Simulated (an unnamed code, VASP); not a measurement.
**YSb in two plane-wave programs**

Aim: how closely do two programs agree when they are given the same cell, functional and k mesh? The cell is taken from a series of VASP runs on this material, whose earlier steps may have relaxed, scaled or displaced it; both programs get it as it stands.

Method: plane waves, with VASP 6.6.1 beside it; relaxation of cell and atoms at r2SCAN with rVV10, in the unnamed code.

**1. Set-up**

The structure is cubic, space group Fm-3m (No. 225). The conventional cell has a = 6.165 Å, b = 6.165 Å, c = 6.165 Å, α = 90.00°, β = 90.00°, γ = 90.00°. Nearest to Sb lie 6 Y at 3.08 Å. Nearest to Y lie 6 Sb at 3.08 Å. Farther neighbours are not listed.

**2. The unnamed code: relaxation of cell and atoms, r2SCAN with rVV10**

The unnamed code runs on its default PAW (the set named soft_2) files.

The relaxed volume is the usual yardstick between codes: its relative difference is about their pressure difference at one cell divided by the bulk modulus.

The input, input.yaml:

```yaml
crystal:
  lattice:
    - [0.0, 3.08225, 3.08225]
    - [3.08225, 0.0, 3.08225]
    - [3.08225, 3.08225, 0.0]
  atoms:
    - { symbol: Sb, position: [0.0, 0.0, 0.0] }
    - { symbol: "Y", position: [0.5, 0.5, 0.5] }
hamiltonian:
  xc: r2scan
  pseudopotentials: { kind: paw }
  dispersion: rvv10
kpoints:
  mp_grid: { grid: [8, 8, 8] }
scf:
  occupations: { method: methfessel_paxton, width: 0.1 }
relax:
  f_tol: 0.01
  max_steps: 60
  cell: { stress_tol: 0.05 }
output:
  forces: true
  stress: true
```

The run is started by

```bash
$ dft run input.yaml --threads 4 --pin off --max-ram 9216MiB --backend cpu --events-out ev --progress --plain --runs-dir out
```

Numbers of over 12 decimals in the logs are rounded to 6 here.

What it wrote:

```text
Engine: dft, aarch64-unknown-linux-gnu
Pseudopotentials: kind: paw
Pseudopotential: Sb, paw, valence charge 15, recommended cutoff 500 eV (meta_gga), Sb.paw
Pseudopotential: Y, paw, valence charge 11, recommended cutoff 500 eV (meta_gga), Y.paw
Functional definition: r2SCAN+rVV10
  parameter k0 = 0.174
  parameter k1 = 0.065
  parameter a1 = 4.9479
  exchange = r2scan_x(k0 = k0, k1 = k1, a1 = a1)
  correlation = r2scan_c + rvv10(11.95, 0.0093)
Crystal: 2 atoms, lattice volume = 58.564 Å³
Basis set: ecut = 500 eV, 1459 PW (Γ), exchange–correlation on 144×144×144 points (64 copies of the dense FFT grid, shifted against one another)
Bands: 17, of which v1, the nominal top of the filled ones, is band 13 counted from 1 (12 counted from 0)
Symmetry: 48 space group operations
Space group: Fm-3m (ITA 225), of the structure as read, at distance tolerance 3.9e-5 Å
k-points: 29 of 512
Non-local potential: Sb, projectors of the file, l = 0: 2, l = 1: 2, l = 2: 2, l = 3: 2
Non-local potential: Y, projectors of the file, l = 0: 3, l = 1: 2, l = 2: 2, l = 3: 1
PAW form: soft (Blöchl's): semilocal exchange-correlation on the pseudo side does not see the compensation charge
rVV10 density: all electrons in the spheres
PAW frozen core: Sb, regenerated for the run's functional (the file was generated under x = pbe(κ = 0.804, μ = 0.219515), c = pbe(β = 0.066725))
PAW frozen core: Y, regenerated for the run's functional (the file was generated under x = pbe(κ = 0.804, μ = 0.219515), c = pbe(β = 0.066725))
PAW one-centre angular grid: Sb, 590 points (default); XC on 160 Gauss nodes
PAW one-centre angular grid: Y, 590 points (default); XC on 160 Gauss nodes
Initial density: superposition of atomic densities (neutral atoms: chi_scale 0, normalization atom), corrected by the library's trained network
Initial wavefunctions: pseudopotential atomic-orbital guess
Functional: x = r2scan, c = r2scan + rvv10(b = 11.95, C = 0.0093); τ floored in thin density (d = 2e-4 eV/Å³)
SCF iter   1: F=—  HF=-10358.235684 eV  |F-HF|=—  |Δ(HF+E_count)|=         —  Δρ=6.43e-3  dr2=4.32e-2  dr2_τ=7.00e-3  ethr=1.77e-3  ⟨swp⟩=5.8  Hψ=2437  notcnv=0
preconditioner: auto → none  [insulator: Δε(μ)=0.478 eV  Ē_g=7.082 eV  σ=0.100 eV  W_gap=0.58  n_scr=14 (ndim 8)  ℏωp=13.7 eV  f_vac=0.000  D(μ)=0.53/eV (n_scr^D=0)  ε∞_Penn≈4.8]
SCF iter   2: F=—  HF=-10358.261394 eV  |F-HF|=—  |Δ(HF+E_count)|=   2.57e-2  S|Δr|=    0.00e0  Δρ=2.45e-3  dr2=1.82e-3  dr2_τ=1.20e-3  ethr=1.66e-4  ⟨swp⟩=2.0  Hψ=1035  notcnv=0  defer=1
SCF iter   3: F=—  HF=-10358.261785 eV  |F-HF|=—  |Δ(HF+E_count)|=   3.91e-4  S|Δr|=    0.00e0  Δρ=1.41e-3  dr2=5.09e-4  dr2_τ=2.48e-5  ethr=6.99e-6  ⟨swp⟩=2.0  Hψ=835  notcnv=0  defer=1
SCF iter   4: F=—  HF=-10358.262065 eV  |F-HF|=—  |Δ(HF+E_count)|=   2.80e-4  S|Δr|=    0.00e0  Δρ=3.80e-4  dr2=5.25e-5  dr2_τ=2.89e-6  ethr=1.96e-6  ⟨swp⟩=2.0  Hψ=605  notcnv=0  defer=1
SCF iter   5: F=—  HF=-10358.262068 eV  |F-HF|=—  |Δ(HF+E_count)|=   2.73e-6  S|Δr|=    0.00e0  Δρ=5.83e-5  dr2=2.72e-6  dr2_τ=7.76e-8  ethr=2.02e-7  ⟨swp⟩=2.0  Hψ=826  notcnv=0  defer=1
SCF iter   6: F=—  HF=-10358.262068 eV  |F-HF|=—  |Δ(HF+E_count)|=   1.39e-7  S|Δr|=    0.00e0  Δρ=2.66e-5  dr2=5.36e-7  dr2_τ=1.22e-8  ethr=1.05e-8  ⟨swp⟩=2.8  Hψ=763  notcnv=0  defer=1
SCF iter   7: F=-10358.262068 eV  HF=-10358.262068 eV  |F-HF|=1.47e-9  |Δ(HF+E_count)|=   6.66e-9  S|Δr|=    0.00e0  Δρ=3.54e-6  dr2=1.02e-8  dr2_τ=1.35e-10  ethr=3.85e-10  ⟨swp⟩=3.0  Hψ=1813  notcnv=0
SCF 1 converged in 7 iterations: F = -10358.262068 eV  dr2 = 1.02e-8
  greatest PAW one-centre occupation: 0.996 electrons in one spin orbital (limit 2), on the Y atom at site 1 (counted from 0), in its partial waves of l = 0
relax step   1: F+E_penalty+E_count = -10358.26206780 eV  Δ(F+E_penalty+E_count) = +0.000e0 eV  max|allowed force component| = 1.952e-29 eV/Å  Δτ_max = 0.0000 Å  P = +0.599 GPa  Ω = 58.564 Å³  (7 SCF iters, dr2 threshold 1.00e-7 eV, accepted)
[...]
relax step   2: F+E_penalty+E_count = -10358.26216230 eV  Δ(F+E_penalty+E_count) = -9.451e-5 eV  max|allowed force component| = 1.152e-29 eV/Å  Δτ_max = 0.0000 Å  P = -0.503 GPa  Ω = 59.571 Å³  energy of the carried Pulay correction = -1.553e-4 eV  (5 SCF iters, dr2 threshold 2.00e-7 eV, accepted)
[...]
relax step   3: F+E_penalty+E_count = -10358.26297735 eV  Δ(F+E_penalty+E_count) = -8.150e-4 eV  max|allowed force component| = 5.193e-29 eV/Å  Δτ_max = 0.0000 Å  P = -0.008 GPa  Ω = 59.107 Å³  energy of the carried Pulay correction = -8.412e-5 eV  (4 SCF iters, dr2 threshold 2.00e-7 eV, accepted)
[...]
relax step   4: F+E_penalty+E_count = -10358.26305668 eV  Δ(F+E_penalty+E_count) = -7.933e-5 eV  max|allowed force component| = 5.732e-29 eV/Å  Δτ_max = 0.0000 Å  P = -0.007 GPa  Ω = 59.107 Å³  stress off target by 7.05e-3 GPa  SCF on the basis re-selected at this cell (its energy is not comparable with the rows above)  (5 SCF iters)
basis re-selected at this cell: Δ(F+E_penalty+E_count) = -7.933e-5 eV, ΔP = +0.001 GPa vs the last step (what re-selecting the basis moved, of the pressure what is left beyond the Pulay correction that the steps carried, after the strain that the cell walked since its last selection, with what the two solves' SCF thresholds leave and, on support functions, any second-order correction that the steps lacked; it is no m [...]
SCF converged after 5 iterations
Stability not checked: this state was not tested for a lower state beside it, because cold or Methfessel-Paxton smearing, or corrected tetrahedra, fill the levels in a way that the test cannot read (fill_not_monotonic; see scf.lower_state_search)
Free energy (F): -10358.263057 eV
Harris-Foulkes:  -10358.263057 eV  (|F-HF|=0.00e0)
Internal energy: -10358.262496 eV  (E = F + TS)
E sigma→0 (E₀):  -10358.262916 eV
Entropy (-TS):   -0.000561 eV (-0.280 meV/atom)
Fermi energy:    9.968694 eV
Step filling:    the computed levels leave a gap of 0.0000 eV = 0.0 smearing widths at the electron count; against every level under it full and every level over it empty, smearing changes F+E_penalty+E_count by -0.683 meV and its σ→0 estimate by -0.543 meV
--- Per-component energies (eV) ---
  E_band       = -288.204231
  E_kinetic    = 512.274714
  E_local      = -2212.757965  (includes V_loc(G=0)·N_el)
  E_nonlocal   = 413.508131
  E_hartree    = 932.637411
  E_xc         = -293.223747
  E_vxc        = -325.725151  (∫ρ·V_xc dr)
  E_paw        = -7445.235594  (= ΣΔE_a)
  E_vpaw       = -559.643969  (= ΣTr[D̂ρ^β])
  E_aug_tail   = 0.000002  (compensation charges beyond the density's cutoff)
  E_vtau       = 18.865226  (kinetic-family band-sum trace: ∫τ·v_τ [+ j·A + Jᵃ·Aᵃ] dr)
  E_ewald      = -2265.817532
  E_core_change = 0.352084  (= ΣΔE_core)
  E_smearing   = -0.000561  (= −TS)
  E_closure    = -0.000000  (closes the sum)
  Σ components = -10358.263057   (vs F -10358.263057, Δ=0.00e0)
--- Forces (eV/Å), atoms counted from 1 ---
  atom   1  Sb    -0.00000000     0.00000000    -0.00000000
  atom   2  Y      0.00000000    -0.00000000     0.00000000
  max |Σ_I F_I| component: 1.04e-28 eV/Å
--- Stress (GPa, compression-positive) ---
       -0.007049      -0.000000      -0.000000
       -0.000000      -0.007049      -0.000000
       -0.000000      -0.000000      -0.007049
  P = ⅓ Tr σ = -0.0070 GPa (-0.070 kbar)
--- Relaxed structure (3 steps of the walk, 3 accepted, 1 SCFs on fresh bases) ---
  F+E_penalty+E_count = -10358.26305668 eV   max|allowed force component| = 5.732e-29 eV/Å   (the final SCF, on the basis selected at the relaxed cell)
  cell:  # Å, volume = 59.1074 Å³
    - [0, 3.091747, 3.091747]
    - [3.091747, 0, 3.091747]
    - [3.091747, 3.091747, 0]
  atoms:
    - { symbol: Sb, position: [0, 0, 0] }
    - { symbol: Y, position: [0.500000, 0.500000, 0.500000] }
```

It took 7.6 s on 4 threads of Arm Neoverse V1, shared host; peak memory 0.6 GiB; 28 s of CPU time.

[end of part 1 of 2]

[Lines on the potential files, build, host, timing and source positions are cut from VASP's logs without a mark.]

[Logs are printed without paths, hosts, clocks, repeated set-up lines and the standing remarks that a program may print on its own settings, such as how far it seeks lower states.]

[Hosts, paths, dates, database ids (printed as entryN), source tags and the programs' standing remarks are cut or masked in the printed files.]
